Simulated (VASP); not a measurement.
# NbRh (P4/mmm) in VASP: further runs

The runs below take NbRh through relaxation of cell and atoms, single point, with r2SCAN.

Everything below comes from runs of VASP 6.6.1. Logs are shortened: lines on timing, memory, paths and dates and some standing lists are left out, and cuts for length are marked.

## 1. The cell of the first run

Symmetry: P4/mmm, No. 123, tetragonal system. Conventional cell: a = 2.842 Å, b = 2.842 Å, c = 3.809 Å, α = 90.00°, β = 90.00°, γ = 90.00°. Nb (site symmetry 4/mmm) has 8 Rh at 2.77 Å and 4 Nb at 2.84 Å within 3.6 Å. Within 3.6 Å of Rh (site symmetry 4/mmm) lie 8 Nb at 2.77 Å and 4 Rh at 2.84 Å.

## 2. Relaxation of cell and atoms, r2SCAN

Contents of POSCAR:

```
NbRh
1.0
    2.8420000000      0.0000000000      0.0000000000
    0.0000000000      2.8420000000      0.0000000000
    0.0000000000      0.0000000000      3.8090000000
Nb Rh
1 1
Direct
    0.0000000000      0.0000000000      0.0000000000
    0.5000000000      0.5000000000      0.5000000000
```

Contents of INCAR.step1:

```
SYSTEM = NbRh
PREC = Accurate
ENCUT = 600
ISMEAR = -1
SIGMA = 0.1
LREAL = .FALSE.
LASPH = .TRUE.
NELM = 80
GGA = PE
ALGO = Normal
EDIFF = 1E-4
LWAVE = .TRUE.
LCHARG = .FALSE.
```

Contents of INCAR.step2:

```
SYSTEM = NbRh
PREC = Accurate
ENCUT = 600
EDIFF = 1E-6
ISMEAR = -1
SIGMA = 0.1
LREAL = .FALSE.
LASPH = .TRUE.
NELM = 80
ALGO = Normal
ISIF = 3
LWAVE = .FALSE.
LCHARG = .FALSE.
METAGGA = R2SCAN
LMIXTAU = .TRUE.
IBRION = 2
NSW = 80
EDIFFG = -0.01
ISTART = 1
```

Contents of KPOINTS:

```
Automatic mesh
0
G
  11 11 8
  0 0 0
```

Potentials or basis: VASP PAW PBE potentials, release 64 (Nb_sv, Rh_pv).

On the command line:

```console
$ cat potpaw_PBE.64/Nb_sv/POTCAR potpaw_PBE.64/Rh_pv/POTCAR > POTCAR
$ cp INCAR.step1 INCAR
$ mpirun -np 1 vasp_std > vasp.out
$ cp INCAR.step2 INCAR
$ mpirun -np 1 vasp_std > vasp.out
```

OUTCAR:

```text
SYSTEM = NbRh
   PREC = Accurate
   ENCUT = 600
   EDIFF = 1E-6
   ISMEAR = -1
   LREAL = .FALSE.
   LASPH = .TRUE.
   NELM = 80
   ISIF = 3
   METAGGA = R2SCAN
   IBRION = 2
   NSW = 80
   EDIFFG = -0.01
   ISTART = 1

 ion  position               nearest neighbor table
   1  0.000  0.000  0.000-   2 2.77   2 2.77   2 2.77   2 2.77   2 2.77   2 2.77   2 2.77   2 2.77

   2  0.500  0.500  0.500-   1 2.77   1 2.77   1 2.77   1 2.77   1 2.77   1 2.77   1 2.77   1 2.77

  LATTYP: Found a simple tetragonal cell.
 ALAT       =     2.8420000000
 C/A-ratio  =     1.3402533427

  Lattice vectors:

 A1 = (   2.8420000000,   0.0000000000,   0.0000000000)
 A2 = (   0.0000000000,   2.8420000000,   0.0000000000)
 A3 = (   0.0000000000,   0.0000000000,   3.8090000000)

Analysis of symmetry for initial positions (statically):
=====================================================================
 Subroutine PRICEL returns:
 Original cell was already a primitive cell.

 Routine SETGRP: Setting up the symmetry group for a
 simple tetragonal supercell.

 Subroutine GETGRP returns: Found 16 space group operations
 (whereof 16 operations were pure point group operations)
 out of a pool of 16 trial point group operations.

The static configuration has the point symmetry D_4h.

Analysis of symmetry for dynamics (positions and initial velocities):
=====================================================================
 Subroutine PRICEL returns:
 Original cell was already a primitive cell.

 Routine SETGRP: Setting up the symmetry group for a
 simple tetragonal supercell.

 Subroutine GETGRP returns: Found 16 space group operations
 (whereof 16 operations were pure point group operations)
 out of a pool of 16 trial point group operations.

The dynamic configuration has the point symmetry D_4h.

 Subroutine INISYM returns: Found 16 space group operations
 (whereof 16 operations are pure point group operations),
 and found     1 'primitive' translations

----------------------------------------------------------------------------------------

                                     Primitive cell

  volume of cell :      30.7652

  direct lattice vectors                    reciprocal lattice vectors
     2.842000000  0.000000000  0.000000000     0.351864884  0.000000000  0.000000000
     0.000000000  2.842000000  0.000000000     0.000000000  0.351864884  0.000000000
[... 93 lines left out ...]
   POTIM  = 0.5000    time-step for ionic-motion
   TEBEG  =    0.0;   TEEND  =   0.0 temperature during run
   PSTRESS=    0.0 pullay stress
   NELECT =      28.0000    total number of electrons
   NUPDOWN=      -1.0000    fix difference up-down
   EMIN   =  10.00;   EMAX   =-10.00  energy-range for DOS
   EFERMI =   0.00;   METHOD = LEGACY
   ISMEAR =    -1;   SIGMA  =   0.10  broadening in eV -4-tet -1-fermi 0-gaus
   EFERMI_NEDOS =   21; number of points for ismear=-14 and -15
   IALGO  =     38    algorithm
   IMIX   =      4    mixing-type and parameters
     AMIX     =   0.40;   BMIX     =  1.00
     AMIX_MAG =   1.60;   BMIX_MAG =  1.00
  volume/ion in A,a.u.               =      15.38       103.81
  Fermi-wavevector in a.u.,A,eV,Ry     =   1.586504  2.998058 34.245789  2.516995
  Thomas-Fermi vector in A             =   2.685805
   LORBIT       =      0    0 simple, 1 ext, 2 COOP (PROOUT), +10 PAW based schemes
   METAGGA = R2SCAN    functional components
   LHFCALC =     F    Hartree Fock is set to
   AEXX    =    0.0000 exact exchange contribution
   IVDW    =     0    specifies the selected vdW correction
   LEPSILON=     F    determine dielectric tensor
   LRPA    =     F    only Hartree local field effects (RPA)
 conjugate gradient relaxation of ions
 non-spin polarized calculation
  energy-cutoff  :      600.00
  volume of cell :       30.77
 maximum number of plane-waves:      1040
 NGX is ok and might be reduce to    24
   NGX = 11   NGY = 11   NGZ = 15

--------------------------------------- Ionic step        1  -------------------------------------------

 number of electron      27.9999996 magnetization

 Free energy of the ion-electron system (eV)
  ---------------------------------------------------
  ext. energy  EPLUGINS =         0.00000000
  ---------------------------------------------------
  free energy    TOTEN  =       -49.90624420 eV

  energy without entropy =      -49.85399773  energy(sigma->0) =      -49.88012097

------------------------ aborting loop because EDIFF is reached ----------------------------------------

  FORCE on cell =-STRESS in cart. coord.  units (eV):
  Direction    XX          YY          ZZ          XY          YZ          ZX
  --------------------------------------------------------------------------------------
  -------------------------------------------------------------------------------------
  Total        0.6867964      0.6867964      1.1211982      0.0000000     -0.0000000      0.0000000
  in kB       35.7667507     35.7667507     58.3893762      0.0000000     -0.0000000      0.0000000
  external PRESSURE =      43.3076258 kB  Pullay stress =       0.0000000 kB
[... 131 lines left out ...]
--------------------------------------- Ionic step        5  -------------------------------------------

 number of electron      28.0000002 magnetization

 Free energy of the ion-electron system (eV)
  ---------------------------------------------------
  ext. energy  EPLUGINS =         0.00000000
  ---------------------------------------------------
  free energy    TOTEN  =       -49.91470180 eV

  energy without entropy =      -49.86179472  energy(sigma->0) =      -49.88824826

 E-fermi :  11.7867     XC(G=0): -14.4274

 val. band max:       11.7606223495   @ k =   0.2727   0.0909   0.2500
 cond. band min:      11.7921803386   @ k =   0.1818   0.1818   0.0000
 fundamental gap:      0.0315579892
 Fermi energy:        11.7866540355

 k-point     1 :       0.0000    0.0000    0.0000
  band No.  band energies     occupation
      1     -44.9806      2.00000
      2     -36.1128      2.00000
      3     -35.8961      2.00000
      4     -35.8961      2.00000
      5     -20.3274      2.00000
      6     -19.7746      2.00000
[... 481 lines left out ...]
      5     -20.3146      2.00000
      6     -20.0909      2.00000
[... 10 lines left out ...]
     17      14.9290      0.00000
     18      15.8684      0.00000

 [... further k-points ...]

------------------------ aborting loop because EDIFF is reached ----------------------------------------

  FORCE on cell =-STRESS in cart. coord.  units (eV):
  Direction    XX          YY          ZZ          XY          YZ          ZX
  --------------------------------------------------------------------------------------
  -------------------------------------------------------------------------------------
  Total       -0.0105880     -0.0105880     -0.0040171      0.0000000     -0.0000000      0.0000000
  in kB       -0.5419697     -0.5419697     -0.2056228      0.0000000     -0.0000000      0.0000000
  external PRESSURE =      -0.4298540 kB  Pullay stress =       0.0000000 kB
[... 17 lines left out ...]
  FREE ENERGIE OF THE ION-ELECTRON SYSTEM (eV)
  ---------------------------------------------------
  free  energy   TOTEN  =       -49.9147018030 eV

  energy  without entropy=      -49.8617947182  energy(sigma->0) =      -49.88824826

 reached required accuracy - stopping structural energy minimisation
```

OUTCAR.step1:

```text
SYSTEM = NbRh
   PREC = Accurate
   ENCUT = 600
   ISMEAR = -1
   LREAL = .FALSE.
   LASPH = .TRUE.
[... 727 lines left out ...]
      0.00000      0.00000      0.00000         0.000000      0.000000      0.000000
      1.42100      1.42100      1.90450         0.000000      0.000000      0.000000
 -----------------------------------------------------------------------------------
    total drift:                                0.000000      0.000000     -0.000000

  FREE ENERGIE OF THE ION-ELECTRON SYSTEM (eV)
  ---------------------------------------------------
  free  energy   TOTEN  =       -18.3265325773 eV

  energy  without entropy=      -18.2707180185  energy(sigma->0) =      -18.29862530
```

Run time: 6.7 min. Hardware: 1 thread of Intel Xeon Platinum 8488C (Sapphire Rapids), shared host; peak memory 0.21 GiB.

What came out:

```
Free energy                           : -49.9147 eV
Relaxed volume                        : 15.65 Å³/atom
Relaxed cell                          : a = 2.849 Å, b = 2.849 Å, c = 3.856 Å, α = 90.00°, β = 90.00°, γ = 90.00°
Space group after relaxing (to 0.1 Å) : P4/mmm (No. 123)
Energy gained by relaxing             : 4.2 meV/atom
Ionic steps                           : 5
Pressure after relaxing               : 0.0 GPa
Band gap on the k mesh                : zero (bands 14 and 15 overlap by 4.41 eV)
```

Step by step:
```csv
step,energy change (eV),largest force (eV/Å),pressure (GPa),volume (Å³)
1,0.0000,0.0000,4.33,30.77
2,0.0319,0.0000,-9.12,32.65
3,-0.0079,0.0000,-0.15,31.33
4,-0.0084,0.0000,-0.08,31.31
5,-0.0085,0.0000,-0.04,31.30
```

Final structure:
```
CELL_PARAMETERS angstrom
2.84908 0.00000 0.00000
0.00000 2.84908 0.00000
0.00000 0.00000 3.85605
ATOMIC_POSITIONS crystal
Nb 0.00000 0.00000 0.00000
Rh 0.50000 0.50000 0.50000
```

Caveat: the PAW data sets were made with another functional, which shifts forces and pressure a little.

## 3. Single point, r2SCAN

This run uses another cell than the first one, of 15.64 Å³/atom.

Contents of POSCAR:

```
NbRh
1.0
    2.8481465939      0.0000000000      0.0000000000
    0.0000000000      2.8481465939      0.0000000000
    0.0000000000      0.0000000000      3.8550855403
Nb Rh
1 1
Direct
    0.0000000000      0.0000000000      0.0000000000
    0.5000000000      0.5000000000      0.5000000000
```

Contents of INCAR.step1:

```
SYSTEM = NbRh
  PREC = Accurate
  ENCUT = 520
  ISMEAR = -1
  SIGMA = 0.1
  LREAL = .FALSE.
  LASPH = .TRUE.
  NELM = 80
  NBANDS = 21
  GGA = PE
  ALGO = Normal
  EDIFF = 1E-4
  LWAVE = .TRUE.
  LCHARG = .FALSE.
```

Contents of INCAR.step2:

```
SYSTEM = NbRh
  PREC = Accurate
  ENCUT = 520
  EDIFF = 1E-6
  ISMEAR = -1
  SIGMA = 0.1
  LREAL = .FALSE.
  LASPH = .TRUE.
  NELM = 80
  ALGO = Normal
  ISIF = 2
  LWAVE = .FALSE.
  LCHARG = .TRUE.
  METAGGA = R2SCAN
  LMIXTAU = .TRUE.
  LELF = .TRUE.
  LVHAR = .TRUE.
  NBANDS = 21
  ISTART = 1
```

Contents of KPOINTS:

```
regular mesh
0
G
  11 11 8
  0 0 0
```

Potentials or basis: VASP PAW PBE potentials, release 64 (Nb_sv, Rh_pv).

On the command line:

```console
$ cat potpaw_PBE.64/Nb_sv/POTCAR potpaw_PBE.64/Rh_pv/POTCAR > POTCAR
$ cp INCAR.step1 INCAR
$ mpirun -np 1 vasp_std > vasp.out
$ cp INCAR.step2 INCAR
$ mpirun -np 1 vasp_std > vasp.out
```

It took 4 min on 1 thread of Intel Xeon 8259CL, shared host; peak memory 0.2 GiB.

It converged, with:

```yaml
Free_energy: -49.9177 eV
Pressure: 0.2 GPa
Band_gap_on_the_k_mesh: zero (bands 14 and 15 overlap by 4.42 eV)
```

Levels at points of the mesh, in eV from the Fermi level:
| k point | band 10 | band 11 | band 12 | band 13 | band 14 | band 15 | band 16 | band 17 | band 18 | band 19 |
| --- | --- | --- | --- | --- | --- | --- | --- | --- | --- | --- |
| (0.00, 0.00, 0.00) | -5.13 | -2.32 | -2.32 | -1.04 | -0.73 | 1.22 | 4.24 | 4.24 | 4.41 | 4.63 |
| (0.00, 0.00, 0.50) | -4.17 | -2.60 | -1.63 | -1.60 | -1.60 | -0.58 | 1.39 | 2.07 | 2.07 | 4.30 |

Caveat: the PAW data sets were made with another functional, which shifts forces and pressure a little.
